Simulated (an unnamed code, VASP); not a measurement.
# TiFe: VASP beside the unnamed code, part 2 of 2

One calculation is typed for both programs; each brings its own data sets and cutoff. How far apart do they land?  The cell comes out of the VASP series on this material, whose earlier steps may have relaxed, scaled or displaced it; both programs get it as it stands.

VASP 6.6.1 and the unnamed code.

So far: Set-up; VASP: relaxation of cell and atoms, PBE.

**3. The unnamed code: relaxation of cell and atoms, PBE**

Level of this step: the unnamed code beside VASP: Kohn-Sham DFT, plane waves, PBE (unnamed code).

The unnamed code runs on its default PAW (the set named soft_2) files.

The same cell, functional, mesh and smearing now go to the unnamed code, which takes its cutoff from its data sets.

Input file input.yaml:

```yaml
crystal:
  lattice:
    - [2.9498485182, 0.0, 0.0]
    - [0.0, 2.9498485182, 0.0]
    - [0.0, 0.0, 2.9498485182]
  atoms:
    - { symbol: Fe, position: [0.0, 0.0, 0.0], spin: 3.0 }
    - { symbol: Ti, position: [0.5, 0.5, 0.5], spin: 1.0 }
hamiltonian:
  xc: pbe
  pseudopotentials: { kind: paw }
magnetization:
  spin_polarized: true
kpoints:
  mp_grid: { grid: [16, 16, 16] }
scf:
  occupations: { method: methfessel_paxton, width: 0.15 }
relax:
  f_tol: 0.01
  max_steps: 60
  cell: { stress_tol: 0.05 }
output:
  forces: true
  stress: true
```

Started as:

```bash
dft run input.yaml --threads 4 --pin off --max-ram 9216MiB --backend cpu --events-out ev --progress --plain --runs-dir out
```

Numbers of over 12 decimals in the logs are rounded to 6 here.

Log:

```text
Engine: dft, aarch64-unknown-linux-gnu
Pseudopotentials: kind: paw
Pseudopotential: Fe, paw, valence charge 16, recommended cutoff 420 eV (normal), Fe.paw
Pseudopotential: Ti, paw, valence charge 12, recommended cutoff 420 eV (normal), Ti.paw
Functional definition: PBE
  parameter kappa = 0.804
  parameter beta = 0.066725
  exchange = pbe_x(kappa = kappa, mu = beta*pi^2/3)
  correlation = pbe_c(beta = beta)
Crystal: 2 atoms, lattice volume = 25.668 Å³
Basis set: ecut = 420 eV, 485 PW (Γ), exchange–correlation on 40×40×40 points (8 copies of the dense FFT grid, shifted against one another)
Bands: 20, of which v1, the nominal top of the filled ones, is band 14 counted from 1 (13 counted from 0)
Symmetry: 48 space group operations
Space group: Pm-3m (ITA 221), of the structure as read, at distance tolerance 2.9e-5 Å
Magnetic group: BNS 221.92 (UNI 1594), of the structure as read, at distance tolerance 2.9e-5 Å
k-points: 165 of 4096
Non-local potential: Fe, projectors of the file, l = 0: 3, l = 1: 2, l = 2: 3, l = 3: 1
Non-local potential: Ti, projectors of the file, l = 0: 3, l = 1: 2, l = 2: 3, l = 3: 1
PAW form: soft (Blöchl's): semilocal exchange-correlation on the pseudo side does not see the compensation charge
PAW one-centre angular grid: Fe, 590 points (default); XC on 64 Gauss nodes
PAW one-centre angular grid: Ti, 590 points (default); XC on 64 Gauss nodes
Initial density: superposition of atomic densities (chi_scale 0.1, normalization cell)
Starting moments: Σ|m| = 4 μB on 2 of 2 sites
Initial wavefunctions: pseudopotential atomic-orbital guess
Functional: x = pbe(κ = 0.804, μ = 0.219515), c = pbe(β = 0.066725)
SCF iter   1: F=—  HF=-6979.458046 eV  |F-HF|=—  |Δ(HF+E_count)|=         —  Δρ=1.01e-1 (↑1.01e-1 ↓3.84e-2)  dr2=1.83e0  dr2_m=8.33e-1  M=2.239 μB ∫|m|=2.393 μB  β_m=0.30  ethr=3.10e-3  ⟨swp⟩=4.1  Hψ=24093  notcnv=0
Mixer restart at iter 1: flushing history
preconditioner: auto → none  [metal: Δε(μ)=0.014 eV  Ē_g=5.849 eV  σ=0.150 eV  W_gap=0.05  n_scr=6 (ndim 8)  ℏωp=25.4 eV  f_vac=0.000  D(μ)=2.68/eV (n_scr^D=32)  sad-step TF]
SCF iter   2: F=—  HF=-6979.094232 eV  |F-HF|=—  |Δ(HF+E_count)|=   3.64e-1  Δρ=6.58e-2 (↑6.58e-2 ↓3.76e-2)  dr2=5.78e-1  dr2_m=5.56e-1  M=2.018 μB ∫|m|=2.309 μB  β_m=0.54  ethr=3.10e-3  ⟨swp⟩=2.5  Hψ=12142  notcnv=0  defer=198
SCF iter   3: F=—  HF=-6980.213134 eV  |F-HF|=—  |Δ(HF+E_count)|=    1.12e0  Δρ=6.92e-2 (↑6.92e-2 ↓3.78e-2)  dr2=1.19e0  dr2_m=4.18e-1  M=1.329 μB ∫|m|=2.297 μB  β_m=0.48  ethr=2.06e-3  ⟨swp⟩=3.2  Hψ=14379  notcnv=0  defer=198
SCF iter   4: F=—  HF=-6980.506403 eV  |F-HF|=—  |Δ(HF+E_count)|=   2.93e-1  Δρ=3.41e-2 (↑2.77e-2 ↓3.41e-2)  dr2=4.50e-2  dr2_m=2.13e-1  M=0.898 μB ∫|m|=2.308 μB  β_m=0.53  ethr=2.06e-3  ⟨swp⟩=2.8  Hψ=13105  notcnv=0  defer=247
SCF iter   5: F=—  HF=-6981.262880 eV  |F-HF|=—  |Δ(HF+E_count)|=         —  Δρ=9.68e-2 (↑9.68e-2 ↓8.65e-2)  dr2=2.87e-2  dr2_m=1.95e0  M=0.030 μB ∫|m|=0.922 μB  β_m=1.00  ethr=1.61e-4  ⟨swp⟩=2.1  Hψ=11366  notcnv=0  defer=250
Mixer restart at iter 5: flushing history
SCF iter   6: F=—  HF=-6981.045022 eV  |F-HF|=—  |Δ(HF+E_count)|=   2.18e-1  Δρ=3.62e-2 (↑9.66e-3 ↓3.62e-2)  dr2=4.57e-1  dr2_m=4.21e-2  M=0.039 μB ∫|m|=0.654 μB  β_m=0.68  ethr=1.79e-4  ⟨swp⟩=2.3  Hψ=14298  notcnv=0  defer=281
SCF iter   7: F=—  HF=-6981.335585 eV  |F-HF|=—  |Δ(HF+E_count)|=   2.91e-1  Δρ=7.82e-2 (↑7.82e-2 ↓4.15e-2)  dr2=3.14e0  dr2_m=8.11e-2  M=-0.009 μB ∫|m|=0.405 μB  β_m=0.34  ethr=1.79e-4  ⟨swp⟩=3.1  Hψ=16689  notcnv=0  defer=263  recentre
SCF iter   8: F=—  HF=-6981.010388 eV  |F-HF|=—  |Δ(HF+E_count)|=   3.25e-1  Δρ=2.19e-2 (↑7.56e-3 ↓2.19e-2)  dr2=4.75e-2  dr2_m=5.06e-2  M=0.021 μB ∫|m|=0.496 μB  β_m=0.16  ethr=1.79e-4  ⟨swp⟩=2.7  Hψ=15960  notcnv=0  defer=287
SCF iter   9: F=—  HF=-6981.007481 eV  |F-HF|=—  |Δ(HF+E_count)|=   2.91e-3  Δρ=1.20e-2 (↑1.10e-2 ↓1.20e-2)  dr2=5.87e-4  dr2_m=3.10e-2  M=0.011 μB ∫|m|=0.378 μB  β_m=0.17  ethr=1.70e-4  ⟨swp⟩=2.0  Hψ=10075  notcnv=0  defer=265
SCF iter  10: F=—  HF=-6981.011556 eV  |F-HF|=—  |Δ(HF+E_count)|=   4.08e-3  Δρ=6.49e-3 (↑5.26e-3 ↓6.49e-3)  dr2=6.13e-3  dr2_m=6.36e-3  M=0.004 μB ∫|m|=0.223 μB  β_m=0.81  ethr=2.10e-6  ⟨swp⟩=2.3  Hψ=11928  notcnv=0  defer=263
SCF iter  11: F=—  HF=-6981.010764 eV  |F-HF|=—  |Δ(HF+E_count)|=   7.92e-4  Δρ=8.04e-3 (↑8.04e-3 ↓6.79e-3)  dr2=1.19e-3  dr2_m=1.24e-2  M=-0.006 μB ∫|m|=0.181 μB  β_m=0.69  ethr=2.10e-6  ⟨swp⟩=3.0  Hψ=14142  notcnv=0  defer=264
SCF iter  12: F=—  HF=-6981.010566 eV  |F-HF|=—  |Δ(HF+E_count)|=   1.98e-4  Δρ=2.73e-3 (↑2.58e-3 ↓2.73e-3)  dr2=1.11e-4  dr2_m=1.60e-3  M=-0.002 μB ∫|m|=0.067 μB  β_m=0.84  ethr=2.10e-6  ⟨swp⟩=2.3  Hψ=12615  notcnv=0  defer=251
SCF iter  13: F=—  HF=-6981.010552 eV  |F-HF|=—  |Δ(HF+E_count)|=   1.40e-5  Δρ=6.37e-4 (↑6.37e-4 ↓4.92e-4)  dr2=2.13e-5  dr2_m=6.97e-5  M=-0.001 μB ∫|m|=0.015 μB  β_m=0.92  ethr=3.97e-7  ⟨swp⟩=2.0  Hψ=10679  notcnv=0  defer=245
SCF iter  14: F=—  HF=-6981.010550 eV  |F-HF|=—  |Δ(HF+E_count)|=   1.39e-6  Δρ=1.72e-4 (↑1.72e-4 ↓9.55e-5)  dr2=1.87e-6  dr2_m=4.04e-6  M=-0.000 μB ∫|m|=0.004 μB  β_m=0.96  ethr=7.59e-8  ⟨swp⟩=2.5  Hψ=10248  notcnv=0  defer=245
SCF iter  15: F=—  HF=-6981.007570 eV  |F-HF|=—  |Δ(HF+E_count)|=         —  Δρ=3.60e-4 (↑3.42e-4 ↓3.60e-4)  dr2=1.26e-4  dr2_m=2.28e-8  M=-0.000 μB ∫|m|=0.001 μB  β_m=0.96  ethr=6.68e-9  ⟨swp⟩=2.3  Hψ=9480  notcnv=0  defer=244
Mixer restart at iter 15: flushing history
iteration 15: the input's own smearing fills from here on; a Gaussian of 0.15 eV has filled iterations ahead of it
SCF iter  16: F=—  HF=-6981.009278 eV  |F-HF|=—  |Δ(HF+E_count)|=   1.71e-3  S|Δr|=    0.00e0  Δρ=5.38e-3 (↑5.38e-3 ↓5.37e-3)  dr2=3.19e-2  dr2_m=6.71e-9  M=-0.000 μB ∫|m|=0.001 μB  β_m=0.51  ethr=6.68e-9  ⟨swp⟩=3.1  Hψ=15924  notcnv=0  defer=247  recentre
SCF iter  17: F=—  HF=-6981.007564 eV  |F-HF|=—  |Δ(HF+E_count)|=   1.71e-3  S|Δr|=    0.00e0  Δρ=1.18e-4 (↑1.04e-4 ↓1.18e-4)  dr2=1.10e-5  dr2_m=1.50e-8  M=-0.000 μB ∫|m|=0.001 μB  β_m=0.64  ethr=6.68e-9  ⟨swp⟩=3.0  Hψ=16092  notcnv=0  defer=242
SCF iter  18: F=—  HF=-6981.007563 eV  |F-HF|=—  |Δ(HF+E_count)|=   5.14e-7  S|Δr|=    0.00e0  Δρ=1.13e-5 (↑1.13e-5 ↓2.79e-6)  dr2=4.09e-8  dr2_m=7.58e-9  M=-0.000 μB ∫|m|=0.000 μB  β_m=0.82  ethr=3.57e-10  ⟨swp⟩=3.0  Hψ=21196  notcnv=0
SCF iter  19: F=—  HF=-6981.007563 eV  |F-HF|=—  |Δ(HF+E_count)|=   2.25e-9  S|Δr|=    0.00e0  Δρ=5.82e-6 (↑3.84e-6 ↓5.82e-6)  dr2=5.76e-9  dr2_m=4.70e-9  M=-0.000 μB ∫|m|=0.000 μB  β_m=0.91  ethr=1.46e-10  ⟨swp⟩=3.0  Hψ=15487  notcnv=0
SCF iter  20: F=—  HF=-6981.007563 eV  |F-HF|=—  |Δ(HF+E_count)|=   7.03e-9  S|Δr|=    0.00e0  Δρ=5.93e-6 (↑5.01e-6 ↓5.93e-6)  dr2=1.75e-8  dr2_m=2.70e-9  M=-0.000 μB ∫|m|=0.000 μB  β_m=0.76  ethr=2.06e-11  ⟨swp⟩=3.1  Hψ=17249  notcnv=0
SCF iter  21: F=—  HF=-6981.007563 eV  |F-HF|=—  |Δ(HF+E_count)|=   2.53e-9  S|Δr|=    0.00e0  Δρ=1.61e-6 (↑6.84e-7 ↓1.61e-6)  dr2=9.57e-10  dr2_m=7.07e-11  M=-0.000 μB ∫|m|=0.000 μB  β_m=0.78  ethr=2.06e-11  ⟨swp⟩=3.0  Hψ=17211  notcnv=0
SCF iter  22: F=-6981.007563 eV  HF=-6981.007563 eV  |F-HF|=2.27e-11  |Δ(HF+E_count)|=  2.00e-11  S|Δr|=    0.00e0  Δρ=2.58e-7 (↑2.58e-7 ↓1.04e-7)  dr2=2.94e-11  dr2_m=2.57e-12  M=0.000 μB ∫|m|=0.000 μB  ethr=3.42e-12  ⟨swp⟩=2.2  Hψ=12645  notcnv=0
WARN: the starting moments were not kept: the SCF closed with an absolute magnetisation of 7.5e-6 μB, where they sum to 4 μB in size (2 sites). That is at most 0.1 of that sum. Measured as dr2_m measures the in/out step, that magnetisation stands 2.8e-11 eV from none, at or under the dr2_threshold of 1.0e-7 eV: it is no larger than a step whose dr2_m would equal this threshold. The system may hold no moment; this SCF [...]
SCF 1 converged in 22 iterations: F = -6981.007563 eV  dr2 = 2.94e-11
  greatest PAW one-centre occupation: 1.000 electrons in one spin orbital (limit 2), on the Fe atom at site 0 (counted from 0), in its partial waves of l = 0
relax step   1: F+E_penalty+E_count = -6981.00756308 eV  Δ(F+E_penalty+E_count) = +0.000e0 eV  max|allowed force component| = 2.551e-29 eV/Å  Δτ_max = 0.0000 Å  P = +0.802 GPa  Ω = 25.668 Å³  (22 SCF iters, dr2 threshold 1.00e-7 eV, accepted)
[...]
relax step   2: F+E_penalty+E_count = -6981.00779481 eV  Δ(F+E_penalty+E_count) = -2.317e-4 eV  max|allowed force component| = 7.428e-30 eV/Å  Δτ_max = 0.0000 Å  P = +0.033 GPa  Ω = 25.770 Å³  energy of the carried Pulay correction = -3.260e-5 eV  (10 SCF iters, dr2 threshold 2.00e-7 eV, accepted)
[...]
relax step   3: F+E_penalty+E_count = -6981.00782744 eV  Δ(F+E_penalty+E_count) = -3.263e-5 eV  max|allowed force component| = 2.728e-30 eV/Å  Δτ_max = 0.0000 Å  P = +0.034 GPa  Ω = 25.770 Å³  stress off target by 3.36e-2 GPa  SCF on the basis re-selected at this cell (its energy is not comparable with the rows above)  (6 SCF iters)
basis re-selected at this cell: Δ(F+E_penalty+E_count) = -3.263e-5 eV, ΔP = +0.001 GPa vs the last step (what re-selecting the basis moved, of the pressure what is left beyond the Pulay correction that the steps carried, after the strain that the cell walked since its last selection, with what the two solves' SCF thresholds leave and, on support functions, any second-order correction that the steps lacked; it is no m [...]
SCF converged after 6 iterations
Stability not checked: this state was not tested for a lower state beside it, because cold or Methfessel-Paxton smearing, or corrected tetrahedra, fill the levels in a way that the test cannot read (fill_not_monotonic; see scf.lower_state_search)
Magnetization: -0.0000 μB (14.0000 up, 14.0000 down)
Absolute magnetization: 0.0000 μB (∫|ρ↑−ρ↓|, with the PAW one-centre terms)
Spin contamination: 0.0000 ħ² per cell (⟨S²⟩ above its minimum at these occupations)
Per-site moments (μB) at R_I (Å): [(-4.467737158230307e-6, 1.055181), (2.9075810346647747e-6, 1.055181)]
Free energy (F): -6981.007827 eV
Harris-Foulkes:  -6981.007827 eV  (|F-HF|=7.28e-12)
Internal energy: -6981.008557 eV  (E = F + TS)
E sigma→0 (E₀):  -6981.008010 eV
Entropy (-TS):   0.000730 eV (0.365 meV/atom)
Fermi energy:    17.500025 eV
--- Per-component energies (eV) ---
  E_band       = -341.589210
  E_kinetic    = 629.897292
  E_local      = -2922.185982  (includes V_loc(G=0)·N_el)
  E_nonlocal   = 220.965267
  E_hartree    = 1237.237325
  E_xc         = -217.710191
  E_vxc        = -276.919149  (∫ρ·V_xc dr)
  E_paw        = -2412.198979  (= ΣΔE_a)
  E_vpaw       = -467.822426  (= ΣTr[D̂ρ^β])
  E_aug_tail   = 0.001072  (compensation charges beyond the density's cutoff)
  E_ewald      = -3517.014361
  E_smearing   = 0.000730  (= −TS)
  E_closure    = -0.000000  (closes the sum)
  Σ components = -6981.007827   (vs F -6981.007827, Δ=0.00e0)
--- Forces (eV/Å), atoms counted from 1 ---
  atom   1  Fe    -0.00000000     0.00000000     0.00000000
  atom   2  Ti    -0.00000000    -0.00000000     0.00000000
  max |Σ_I F_I| component: 5.06e-30 eV/Å
--- Stress (GPa, compression-positive) ---
        0.033611      -0.000000      -0.000000
       -0.000000       0.033611      -0.000000
       -0.000000      -0.000000       0.033611
  P = ⅓ Tr σ = 0.0336 GPa (0.336 kbar)
--- Relaxed structure (2 steps of the walk, 2 accepted, 1 SCFs on fresh bases) ---
  F+E_penalty+E_count = -6981.00782744 eV   max|allowed force component| = 2.728e-30 eV/Å   (the final SCF, on the basis selected at the relaxed cell)
  cell:  # Å, volume = 25.7702 Å³
    - [2.953742, 0, 0]
    - [0, 2.953742, 0]
    - [0, 0, 2.953742]
  atoms:
    - { symbol: Fe, position: [0, 0, 0.0] }
    - { symbol: Ti, position: [0.5, 0.5, 0.5] }
```

Wall time 11 s (4 threads of Arm Neoverse V1, shared host); peak memory 0.46 GiB; 41 s of CPU time.

**4. Comparison**

Known differences besides the PAW data sets themselves: both relaxations stop at a tolerance, which leaves soft axes loose, and VASP keeps its plane-wave basis; the data sets hold 28 valence electrons in the unnamed code (default PAW (the set named soft_2) files) and 20 in VASP; the cutoff is 420 eV in the unnamed code and 450 eV in VASP; the unnamed code adds a Pulay correction to the stress that steers its cell, VASP none. Total energies have different zeros and are not compared.

Both answers:

```csv
quantity,unnamed code,VASP,difference
volume (Å³),25.77,25.67,+0.40 %
"edge a after relaxation, in the typed setting (Å)",2.954,2.950,+0.13 %
```

The walks stopped with 0.03 GPa left in the unnamed code and 0.01 GPa in VASP; each walk ends within a tolerance, so the volume difference is uncertain by about these residues over the bulk modulus, most in soft cells.

**5. Summary of results**

```yaml
difference_in_volume_relaxation_of_cell_and_atoms_pbe: 0.40 %
```

**Reading.** The difference in volume is 0.40 % (relaxation of cell and atoms, PBE), within the 1.2 % picked in this series as the mark of a large difference, as far as the stopping tolerances let one tell. How closely two codes agree says nothing of how well the functional describes the real material.

[Lines on the potential files, build, host, timing and source positions are cut from VASP's logs without a mark.]

[Logs are printed without paths, hosts, clocks, repeated set-up lines and the standing remarks that a program may print on its own settings, such as how far it seeks lower states.]

[Hosts, paths, dates, database ids (printed as entryN), source tags and the programs' standing remarks are cut or masked in the printed files.]
